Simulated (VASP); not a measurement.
A run of VASP 6.6.1 is set up as follows.

INCAR

```
PREC = Accurate
ENCUT = 520
EDIFF = 1E-7
ISMEAR = 0
SIGMA = 0.05
LREAL = False
LASPH = True
NELM = 100
ALGO = Normal
ISIF = 2
LWAVE = False
LCHARG = True
GGA = PE
LELF = True
LVHAR = True
NBANDS = 17
```

The input KPOINTS:

```
Automatic mesh
0
Gamma
  8 8 8
```

Contents of POSCAR:

```
CsAu
1.0
    4.2608266656      0.1106708225      0.1106708225
    0.1106708225      4.2608266656      0.1106708225
    0.1106708225      0.1106708225      4.2608266656
Cs Au
1 1
Direct
    0.5000000000      0.5000000000      0.5000000000
    0.0000000000      0.0000000000      0.0000000000
```

Potentials or basis: VASP PAW PBE potentials, release 64 (Cs_sv, Au).

Command:

```bash
$ cat potpaw_PBE.64/Cs_sv/POTCAR potpaw_PBE.64/Au/POTCAR > POTCAR
$ mpirun -np 1 vasp_std > vasp.out
```

Q: Estimate the band gap on the k mesh.

A: 0.94 eV, indirect (least direct gap 1.38 eV).

Q: Estimate the pressure.

A: 1.2 GPa.

Stress tensor (GPa, compression positive):
```
 1.15 -0.38 -0.38
-0.38  1.15 -0.38
-0.38 -0.38  1.15
```

Caveat: spin-orbit coupling is left out, which moves the levels of the heavy elements. A k mesh can miss the band edges.

Time and hardware: the PBE single point behind this (2 atoms in its input) took 35 s of wall time on one MPI rank of Intel Xeon Platinum 8259CL (Skylake/Cascade Lake). The host was shared with other jobs, which can slow a run.
